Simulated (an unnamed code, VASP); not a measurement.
# Cross-check of Zr48O95 (V_O1) between VASP and the unnamed code, part 2 of 2

Aim: how closely do two programs agree when they are given the same cell, functional and k mesh? Of the first pair: The structure shown is the start of the unnamed-code relaxation below; VASP solves that cell, so the two are compared at the walk's first step.

VASP 6.6.1 and the unnamed code.

So far. Step 3 (VASP: single point, PBEsol, start cell, pair 1): The run ends at a pressure of 0.92 GPa, with forces up to 2.2 eV/Å.

**4. Side by side**

Known differences besides the potentials themselves: fixed occupations in the unnamed code, narrow Gaussian smearing in VASP; the cutoff is 420 eV in the unnamed code and 520 eV in VASP (PREC = Accurate, projectors in real space); the unnamed code makes its cores anew for this functional, VASP keeps those of its PBE data sets. Total energies have different zeros and are not compared.

Forces on 8 of the 143 atoms, those with the largest forces and the largest differences (eV/Å; atoms numbered as in POSCAR):

| atom | unnamed code x, y, z | VASP x, y, z |
| --- | --- | --- |
| Zr6 | -1.201, 1.155, 0.765 | -1.224, 1.196, 0.782 |
| Zr12 | -0.324, -0.112, 0.105 | -0.357, -0.148, 0.089 |
| Zr19 | 0.927, 0.592, 1.333 | 0.927, 0.625, 1.355 |
| Zr28 | -0.505, -0.213, 1.625 | -0.526, -0.201, 1.640 |
| Zr31 | 0.273, -0.781, 1.509 | 0.275, -0.811, 1.529 |
| Zr44 | 0.766, -0.394, -1.902 | 0.768, -0.389, -1.914 |
| Zr47 | -0.457, -1.357, -1.127 | -0.458, -1.380, -1.116 |
| O104 | 0.798, -1.851, -0.564 | 0.826, -1.908, -0.586 |

The forces differ by 14 meV/Å r.m.s., which is 2.5 % of the r.m.s. force of 0.578 eV/Å (both taken over all components).

**5. The unnamed code: relaxation, PBEsol**

This run makes the geometry at which the two programs are then compared.

The structure compared here is the end of the unnamed-code relaxation.

This is the run of step 2 again, met here at its other cell.

**6. VASP: single point, PBEsol, relaxed atoms in a fixed cell, pair 2**

The same cell, functional and mesh now go to VASP, with its own data sets.

INCAR reads:

```
SYSTEM = Zr48O95
PREC = Accurate
ENCUT = 520
EDIFF = 1E-06
NELM = 120
ISMEAR = 0
SIGMA = 0.01
LREAL = Auto
ALGO = Normal
GGA = PS
NBANDS = 673
LASPH = .TRUE.
LORBIT = 11
LWAVE = .FALSE.
LCHARG = .FALSE.
ISIF = 2
GGA_COMPAT = .FALSE.
EFERMI = MIDGAP
```

POSCAR reads:

```
Zr48O95
1.0
   10.5131550400      0.0000000000      0.0000000000
    5.2565775200     10.1001755400      0.0000000000
    0.0000000000      0.0000000000     15.2114496900
Zr O
48 95
Direct
    0.0830800000      0.8658900000      0.2496700000
    0.3337900000      0.3655200000      0.2486000000
[... 1 atom line left out ...]
    0.4494300000      0.6337100000      0.2492800000
[... 4 atom lines left out ...]
    0.0824800000      0.8668700000      0.5826600000
    0.3307000000      0.3663600000      0.5845600000
[... 1 atom line left out ...]
    0.4480200000      0.6354300000      0.5827000000
    0.1726900000      0.6311700000      0.4169700000
    0.4181700000      0.1351900000      0.4161700000
[... 1 atom line left out ...]
    0.3024800000      0.8668800000      0.4157800000
[... 4 atom lines left out ...]
    0.1671700000      0.6344000000      0.7498000000
[... 12 atom lines left out ...]
    0.8328100000      0.3661500000      0.5820600000
    0.6977500000      0.1362600000      0.5823300000
    0.9490200000      0.6343900000      0.5828200000
    0.6677800000      0.6336800000      0.4157700000
    0.9184500000      0.1334100000      0.4156200000
    0.5529300000      0.3659400000      0.4142200000
[... 5 atom lines left out ...]
    0.6675200000      0.6341600000      0.7493400000
[... 1 atom line left out ...]
    0.5504300000      0.3670500000      0.7462800000
[... 18 atom lines left out ...]
    0.2544100000      0.7287700000      0.5013500000
    0.2021000000      0.9644800000      0.5360200000
    0.1710200000      0.5353000000      0.5375200000
[... 1 atom line left out ...]
    0.2305200000      0.2692100000      0.5002800000
    0.4824000000      0.7697400000      0.5004400000
[... 1 atom line left out ...]
    0.3363800000      0.4624800000      0.3697500000
    0.2502900000      0.2693400000      0.3334300000
    0.5008700000      0.7692000000      0.3334700000
    0.0505600000      0.5348800000      0.3706700000
[... 2 atom lines left out ...]
    0.2700600000      0.7308000000      0.3340200000
[... 9 atom lines left out ...]
    0.3324000000      0.4646600000      0.7035300000
    0.2486000000      0.2682400000      0.6674500000
    0.4996900000      0.7687300000      0.6661300000
    0.0490600000      0.5349800000      0.7026000000
[... 2 atom lines left out ...]
    0.2682300000      0.7308900000      0.6673600000
[... 16 atom lines left out ...]
    0.4965000000      0.2398400000      0.4994800000
[... 3 atom lines left out ...]
    0.6610600000      0.5311100000      0.5343400000
[... 1 atom line left out ...]
    0.7320300000      0.2690200000      0.4993800000
    0.9827200000      0.7687000000      0.5004800000
[... 1 atom line left out ...]
    0.8340800000      0.4649100000      0.3694800000
    0.7509500000      0.2690400000      0.3327500000
[... 1 atom line left out ...]
    0.5467300000      0.5373400000      0.3704300000
[... 1 atom line left out ...]
    0.5202200000      0.2289500000      0.3327300000
[... 10 atom lines left out ...]
    0.8330700000      0.4655300000      0.7019900000
    0.7498800000      0.2690100000      0.6659900000
    0.9995000000      0.7696300000      0.6670400000
    0.5474000000      0.5370800000      0.7025800000
[... 1 atom line left out ...]
    0.5178900000      0.2276700000      0.6668800000
    0.7693500000      0.7312200000      0.6665500000
```

KPOINTS reads:

```
Automatic mesh
0
Gamma
1 1 1
0 0 0
```

The projector-augmented-wave data sets are Zr_sv and O (PBE family, release 64).

Command:

```console
$ export OMP_NUM_THREADS=3
$ mpirun -np 1 vasp_gam
```

Numbers of over 12 decimals in the logs are rounded to 6 here.

Log:

```text
[banner, memory and clock lines left out]
running    1 mpi-ranks, on    1 nodes
[...]
Offloading initialized ...    1 GPUs detected
[...]
[... a notice as in an earlier step ...]

 LDA part: xc-table for (Slater+PW92), standard interpolation
 POSCAR, INCAR and KPOINTS ok, starting setup
[...]
entering main loop
       N       E                     dE             d eps       ncg     rms          rms(c)
DAV:   1     0.173190911678E+05    0.17319E+05   -0.72243E+05  1362   0.185E+03
DAV:   2     0.380938635540E+03   -0.16938E+05   -0.16246E+05  1643   0.564E+02
DAV:   3    -0.155937484495E+04   -0.19403E+04   -0.19272E+04  1627   0.191E+02
DAV:   4    -0.168207572595E+04   -0.12270E+03   -0.12255E+03  2164   0.399E+01
[...]
DAV:  16    -0.142913049795E+04    0.15490E-05   -0.49864E-06  1324   0.358E-03    0.112E-02
DAV:  17    -0.142913049653E+04    0.14128E-05   -0.59198E-06  1284   0.349E-03    0.311E-03
DAV:  18    -0.142913049592E+04    0.61545E-06   -0.67791E-07   844   0.149E-03
   1 F= -.14291305E+04 E0= -.14291305E+04  d E =0.000000E+00
```

From OUTCAR (step 6):

```text
  FREE ENERGIE OF THE ION-ELECTRON SYSTEM (eV)
  ---------------------------------------------------
  free  energy   TOTEN  =     -1429.1304959168 eV

  energy  without entropy=    -1429.1304959168  energy(sigma->0) =    -1429.13049592
```

The run ends at a pressure of 0.27 GPa, with forces up to 0.036 eV/Å.

**7. Side by side**

Both answers:

```
              quantity  unnamed  VASP  difference
gap on the k mesh (eV)   1.136  1.134      +0.002
```

A gap on the mesh is an upper bound, since the band edges may lie between its points.

**8. Summary of results**

| Quantity | Value |
| --- | --- |
| r.m.s. force difference (single point, PBEsol, start cell, pair 1) | 2.5 % of the r.m.s. force |
| difference in gap on the k mesh (single point, PBEsol, relaxed atoms in a fixed cell, pair 2) | 0.0016 eV |

What this shows: The r.m.s. force difference is 2.5 % of the r.m.s. force (single point, PBEsol, start cell, pair 1), within the 3 % picked in this series as the mark of a large difference. Such differences can come from data sets, numerical settings and the points named under the comparisons, not from the functional's error against experiment.

[Lines on the potential files, build, host, timing and source positions are cut from VASP's logs without a mark.]

[Logs are printed without paths, hosts, clocks, repeated set-up lines and the standing remarks that a program may print on its own settings, such as how far it seeks lower states.]

[Hosts, paths, dates, database ids (printed as entryN), source tags and the programs' standing remarks are cut or masked in the printed files.]

[VASP runs that did not converge can be left out without a line of their own.]
